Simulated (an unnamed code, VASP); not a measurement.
# Cross-check of CuI between VASP and the unnamed code

Wanted: the spread between two codes on one cell, functional and k mesh.

Method: plane waves, with VASP 6.6.1 beside it; zone-centre phonons at LDA and zone-centre phonons at r2SCAN, in the unnamed code.

The database entry behind the starting cell differs from later determinations by our own check (about 0.4 % short), so it need not match the best structure at ambient conditions.

## (1) The structure

The structure is cubic, space group F-43m (No. 216). Conventional cell: a = 6.032 Å, b = 6.032 Å, c = 6.032 Å, α = 90.00°, β = 90.00°, γ = 90.00°. I has 4 Cu at 2.61 Å nearest. Nearest to Cu lie 4 I at 2.61 Å. Farther neighbours and most contacts between anions are not listed.

## (2) the unnamed code: zone-centre phonons, LDA

The unnamed code runs on its default PAW (the set named soft_2) files.

Second derivatives magnify differences that forces hide, and they need a tight electronic threshold.

Input file input.yaml:

```yaml
crystal:
  lattice:
    - [0.0, 3.016, 3.016]
    - [3.016, 0.0, 3.016]
    - [3.016, 3.016, 0.0]
  atoms:
    - { symbol: I, position: [0.0, 0.0, 0.0] }
    - { symbol: Cu, position: [0.75, 0.75, 0.75] }
hamiltonian:
  xc: lda
  pseudopotentials: { kind: paw }
kpoints:
  mp_grid: { grid: [10, 10, 10] }
scf:
  occupations: { method: fixed }
phonons:
  method: dfpt
  qpoints: [[0, 0, 0]]
  dielectric: true
  rigid_motions: translations
```

Launch:

```
$ dft run input.yaml --threads 4 --pin off --max-ram 9216MiB --backend cpu --events-out ev --progress --plain --runs-dir out
```

Numbers of over 12 decimals in the logs are rounded to 6 here.

The log of the run:

```text
Engine: dft, aarch64-unknown-linux-gnu
Pseudopotentials: kind: paw
Pseudopotential: I, paw, valence charge 17, recommended cutoff 420 eV (normal), I.paw
Pseudopotential: Cu, paw, valence charge 19, recommended cutoff 420 eV (normal), Cu.paw
Functional definition: SPW92
  exchange = slater_x
  correlation = pw_c
Crystal: 2 atoms, lattice volume = 54.869 Å³
Basis set: ecut = 420 eV, 1067 PW (Γ), exchange–correlation on 60×60×60 points (8 copies of the dense FFT grid, shifted against one another)
Bands: 22, of which v1, the nominal top of the filled ones, is band 18 counted from 1 (17 counted from 0)
Symmetry: 24 space group operations
k-points: 171 of 1000 (irreducible under 4 space group operations, time reversal used)
Non-local potential: I, projectors of the file, l = 0: 2, l = 1: 2, l = 2: 2, l = 3: 2
Non-local potential: Cu, projectors of the file, l = 0: 3, l = 1: 2, l = 2: 3, l = 3: 1
PAW form: soft (Blöchl's): semilocal exchange-correlation on the pseudo side does not see the compensation charge
PAW frozen core: I, regenerated for the run's functional, and the local potential with it (the file was generated under x = pbe(κ = 0.804, μ = 0.219515), c = pbe(β = 0.066725))
PAW frozen core: Cu, regenerated for the run's functional, and the local potential with it (the file was generated under x = pbe(κ = 0.804, μ = 0.219515), c = pbe(β = 0.066725))
PAW one-centre angular grid: I, 590 points (default); XC on 64 Gauss nodes
PAW one-centre angular grid: Cu, 590 points (default); XC on 64 Gauss nodes
Initial density: superposition of atomic densities (neutral atoms: chi_scale 0, normalization atom), corrected by the library's trained network
Initial wavefunctions: pseudopotential atomic-orbital guess
Functional: x = slater, c = lda
SCF iter   1: F=—  HF=-13911.747000 eV  |F-HF|=—  |Δ(HF+E_count)|=         —  Δρ=1.05e-2  dr2=2.67e-2  ethr=1.77e-3  ⟨swp⟩=5.0  Hψ=15348  notcnv=0  defer=333
preconditioner: auto → none  [insulator: Δε(μ)=0.889 eV  Ē_g=8.935 eV  n_scr=14 (ndim 8)  ℏωp=21.3 eV  f_vac=0.177  ε∞_Penn≈6.7]
SCF iter   2: F=—  HF=-13911.751687 eV  |F-HF|=—  |Δ(HF+E_count)|=   4.69e-3  Δρ=1.11e-2  dr2=4.67e-2  ethr=7.42e-5  ⟨swp⟩=2.1  Hψ=8568  notcnv=0  defer=334
SCF iter   3: F=—  HF=-13911.739973 eV  |F-HF|=—  |Δ(HF+E_count)|=   1.17e-2  Δρ=3.11e-3  dr2=2.32e-3  ethr=7.42e-5  ⟨swp⟩=2.1  Hψ=7020  notcnv=0  defer=334
SCF iter   4: F=—  HF=-13911.739653 eV  |F-HF|=—  |Δ(HF+E_count)|=   3.20e-4  Δρ=6.34e-4  dr2=9.09e-5  ethr=6.43e-6  ⟨swp⟩=2.0  Hψ=6271  notcnv=0  defer=334
SCF iter   5: F=—  HF=-13911.739651 eV  |F-HF|=—  |Δ(HF+E_count)|=   2.08e-6  Δρ=7.81e-5  dr2=2.32e-6  ethr=2.53e-7  ⟨swp⟩=2.0  Hψ=5301  notcnv=0  defer=334
SCF iter   6: F=—  HF=-13911.739647 eV  |F-HF|=—  |Δ(HF+E_count)|=   3.49e-6  Δρ=3.84e-6  dr2=4.85e-9  ethr=6.44e-9  ⟨swp⟩=2.0  Hψ=4617  notcnv=0  defer=334
SCF iter   7: F=—  HF=-13911.739647 eV  |F-HF|=—  |Δ(HF+E_count)|=   2.13e-9  Δρ=8.44e-7  dr2=1.60e-10  ethr=1.35e-11  ⟨swp⟩=2.0  Hψ=6199  notcnv=0  defer=334
SCF iter   8: F=-13911.739647 eV  HF=-13911.739647 eV  |F-HF|=0.00e0  |Δ(HF+E_count)|=  8.00e-11  Δρ=1.44e-7  dr2=8.27e-12  ethr=1.00e-12  ⟨swp⟩=9.7  Hψ=23915  notcnv=0
SCF 1 converged in 8 iterations: F = -13911.739647 eV  dr2 = 8.27e-12
  greatest PAW one-centre occupation: 1.000 electrons in one spin orbital (limit 2), on the Cu atom at site 1 (counted from 0), in its partial waves of l = 0
NSCF: frozen V_eff on 2 k-points
DFPT response loops at Γ: preconditioner auto → none (the input reference at scf.mixing.eps_inf says where Resta's filter doesn't serve); β = 0.50; Broyden in place of MSR1
── the response to a field inside a basis, on 10×10×10 k-points: an SCF that follows is theirs, and a resumed run solves both again ──
Bands: 19, of which v1, the nominal top of the filled ones, is band 18 counted from 1 (17 counted from 0)
k-points: 110 of 1000 (irreducible under 6 space group operations, time reversal used)
Initial density: handed on by an earlier stage of this run
Initial wavefunctions: pseudopotential atomic-orbital guess (no wavefunctions were taken with the density)
Eigensolver: Dense (110 Hₖ)
SCF iter   1: F=—  HF=-13911.738609 eV  |F-HF|=—  |Δ(HF+E_count)|=         —  Δρ=8.35e-5  dr2=6.95e-7  ethr=1.00e-1
preconditioner: auto → none  [insulator: Δε(μ)=1.194 eV  Ē_g=6.911 eV  n_scr=14 (ndim 8)  ℏωp=21.3 eV  f_vac=0.170  ε∞_Penn≈10.5]
SCF iter   2: F=—  HF=-13911.738609 eV  |F-HF|=—  |Δ(HF+E_count)|=   2.18e-7  Δρ=1.00e-4  dr2=3.26e-6  ethr=1.93e-9
SCF iter   3: F=—  HF=-13911.738610 eV  |F-HF|=—  |Δ(HF+E_count)|=   6.61e-7  Δρ=1.07e-4  dr2=3.84e-6  ethr=1.93e-9
SCF iter   4: F=-13911.738609 eV  HF=-13911.738609 eV  |F-HF|=1.18e-9  |Δ(HF+E_count)|=   1.03e-6  Δρ=7.14e-6  dr2=1.03e-8  ethr=1.93e-9
SCF 1 converged in 4 iterations: F = -13911.738609 eV  dr2 = 1.03e-8
DFPT response loops at Γ: mixed as the last ones told, above
WARN: field response: ε∞ stands inside a basis, on 10×10×10 points; the force constants stand on the 10×10×10 k-mesh, whose period is 13.17 times the interband length at k = (0.0000, 0.0000, 0.0000), direct gap 0.978 eV, under 14: take them and everything formed from them as unconverged, and compare with a denser kpoints.mp_grid
SCF converged after 8 iterations
Free energy (F): -13911.739647 eV
Harris-Foulkes:  -13911.739647 eV  (|F-HF|=0.00e0)
Internal energy: -13911.739647 eV  (E = F + TS)
E sigma→0 (E₀):  -13911.739647 eV
Fermi energy:    7.998046 eV
--- Per-component energies (eV) ---
  E_band       = -870.404201
  E_kinetic    = 491.011925
  E_local      = -7593.903409  (includes V_loc(G=0)·N_el)
  E_nonlocal   = 322.031350
  E_hartree    = 3523.032366
  E_xc         = -214.227968
  E_vxc        = -241.428401  (∫ρ·V_xc dr)
  E_paw        = -6265.434421  (= ΣΔE_a)
  E_vpaw       = -894.180962  (= ΣTr[D̂ρ^β])
  E_aug_tail   = 0.000237  (compensation charges beyond the density's cutoff)
  E_ewald      = -4175.480603
  E_core_change = 1.230875  (= ΣΔE_core)
  E_smearing   = -0.000000  (= −TS)
  E_closure    = 0.000000  (closes the sum)
  Σ components = -13911.739647   (vs F -13911.739647, Δ=0.00e0)
--- Band table (eV; the first three rows and the last of 171) ---
  k-point 0: bands = [... 14 lower, 6.0260, 7.9980, 7.9980, 7.9980, 8.9757, 12.8556, 12.8556, 12.8556]
  k-point 1: bands = [... 14 lower, 6.0215, 7.4871, 7.9172, 7.9172, 9.5372, 12.7397, 13.0055, 13.0055]
  k-point 2: bands = [... 14 lower, 6.0153, 6.8705, 7.7205, 7.7205, 10.0812, 12.9861, 13.3102, 13.3102]
  k-point 170: bands = [... 14 lower, 6.0147, 6.1550, 6.3116, 6.6968, 12.2159, 12.6823, 13.7693, 14.9342]
--- Phonons (Γ-DFPT): 2 representative perturbations + reference, on 171 of 1000 k-points (Σ response iterations 7) ---
  k mesh reduced under 4 symmetry operations, with k and −k counted as one. Each operation leaves every solved perturbation unchanged. A smaller set is not considered because the run solves the response to a homogeneous field
  ASR residual: 7.533e-5 → 0.000e0 eV/Å²; symmetrization residual: 2.689e-5 eV/Å²
  ASR residual per site (eV/Å²): 6.08e-5 7.53e-5
  Γ frequencies (cm⁻¹): 0.00 0.00 0.00 121.13 121.13 121.13
  ε∞ (high-frequency dielectric tensor):
        6.697499    -0.000000     0.000000
       -0.000000     6.697499     0.000000
        0.000000     0.000000     6.697499
  ε⁰ (static dielectric tensor: ions relaxed, cell fixed):
        8.455011     0.000000    -0.000000
        0.000000     8.455011     0.000000
       -0.000000     0.000000     8.455011
  ε⁰ − ε∞ (ionic part):
        1.757511     0.000000    -0.000000
        0.000000     1.757511     0.000000
       -0.000000     0.000000     1.757511
  softest optical mode at Γ: 121.13 cm⁻¹; the repairs (sum rule, projections) moved no ω² at Γ by more than (1.01 cm⁻¹)²
  Born effective charges Z* (e; rows j = field, columns β = displacement):
    site 0:
        -1.10339    0.00000    0.00000
        -0.00000   -1.10339   -0.00000
         0.00000   -0.00000   -1.10339
    site 1:
         1.10339   -0.00000   -0.00000
         0.00000    1.10339    0.00000
        -0.00000    0.00000    1.10339
  Z* charge neutrality: 2.527e-4 e pre-enforcement
  solved inside a basis spanned on kpoints, on 10×10×10 k-points, its susceptibility summed on 14×14×14: ε∞ is read to err by 1.9e-2, Z* by 2.0e-2 e (field_mesh: kpoints solves on kpoints); Z* is corrected for what the basis lacks
  optical modes at Γ without the LO–TO term, one row a degenerate level:
      ω (cm⁻¹)  modes    IR ((D/Å)²/amu)
        121.13      3             1.9900
  optical modes at Γ + LO–TO along q̂ = [1.0000, 0.0000, 0.0000]:
      ω (cm⁻¹)  modes    IR ((D/Å)²/amu)
        121.13      2             1.3267
        136.09      1             0.6633
  optical modes at Γ + LO–TO along q̂ = [0.0000, 1.0000, 0.0000]:
      ω (cm⁻¹)  modes    IR ((D/Å)²/amu)
        121.13      2             1.3267
        136.09      1             0.6633
  optical modes at Γ + LO–TO along q̂ = [0.0000, 0.0000, 1.0000]:
      ω (cm⁻¹)  modes    IR ((D/Å)²/amu)
        121.13      2             1.3267
        136.09      1             0.6633
--- Phonons (arbitrary-q DFPT): 1 explicit q-point ---
  q = [0, 0, 0] (of the zone-centre solve; hermiticity 2.35e-5, symmetrization 8.55e-13): -0.00 -0.00 0.00 121.13 121.13 121.13
  sum rule: each row above includes the acoustic sum rule's correction from the zone centre's row sums; it moved no ω² by more than (0.57 cm⁻¹)²
```

It took 49 s on 4 threads of Arm Neoverse V1, shared host; peak memory 1 GiB; 3.1 min of CPU time.

Reading the cycles: dr2 is the Hartree energy of the density residual (eV), the measure of convergence; HF is the Harris–Foulkes estimate of the energy, which meets the free energy F at convergence.

(Continued in part 2 of 3.)

[Lines on the potential files, build, host, timing and source positions are cut from VASP's logs without a mark.]

[Logs are printed without paths, hosts, clocks, repeated set-up lines and the standing remarks that a program may print on its own settings, such as how far it seeks lower states.]

[Hosts, paths, dates, database ids (printed as entryN), source tags and the programs' standing remarks are cut or masked in the printed files.]
